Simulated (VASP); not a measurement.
Set up this calculation in VASP 6.6.1, as the native input.

```yaml
Task: single point
Functional: PBEsol
Potentials_or_basis: VASP PAW PBE potentials, release 64 (Nb_sv, Rh_pv)
Cutoff: 520 eV
k_mesh: 14 × 14 × 11
Occupations: fermi-dirac, width 0.05 eV
Spin: no spin polarisation
Dipole_correction: no
Further_INCAR_settings: ALGO = Normal; EDIFF = 1e-07; NBANDS = 21
```

The structure of NbRh lies in POSCAR:

```
NbRh
1.0
    2.8324949123      0.0000000000      0.0000000000
    0.0000000000      2.8324949123      0.0000000000
    0.0000000000      0.0000000000      3.7962607744
Nb Rh
1 1
Direct
    0.0000000000      0.0000000000      0.0000000000
    0.5000000000      0.5000000000      0.5000000000
```

This cell differs from its parent crystal: volume scaled by 0.99.

The input as run:

INCAR

```
ALGO = Normal
EDIFF = 1E-7
ENCUT = 520
GGA = PS
ISIF = 2
ISMEAR = -1
LASPH = True
LCHARG = True
LELF = True
LREAL = False
LVHAR = True
LWAVE = False
NBANDS = 21
NELM = 80
PREC = Accurate
SIGMA = 0.05
```

KPOINTS

```
k-points
0
Gamma
  14 14 11
```

Potentials or basis: VASP PAW PBE potentials, release 64 (Nb_sv, Rh_pv).

Run with:

```sh
$ cat potpaw_PBE.64/Nb_sv/POTCAR potpaw_PBE.64/Rh_pv/POTCAR > POTCAR
$ mpirun -np 1 vasp_std > vasp.out
```

It gave:

```
Pressure               : 1.5 GPa
Band gap on the k mesh : zero (band 14 reaches 15.53 eV, above the bottom of band 15 at 10.78 eV)
```

Caveat: the PAW data sets were made with another functional, which shifts forces and pressure a little.

Run time: 79 s on 1 thread of AMD EPYC 9R14 (Zen 4), with other jobs on the host, peak memory 0.22 GiB.
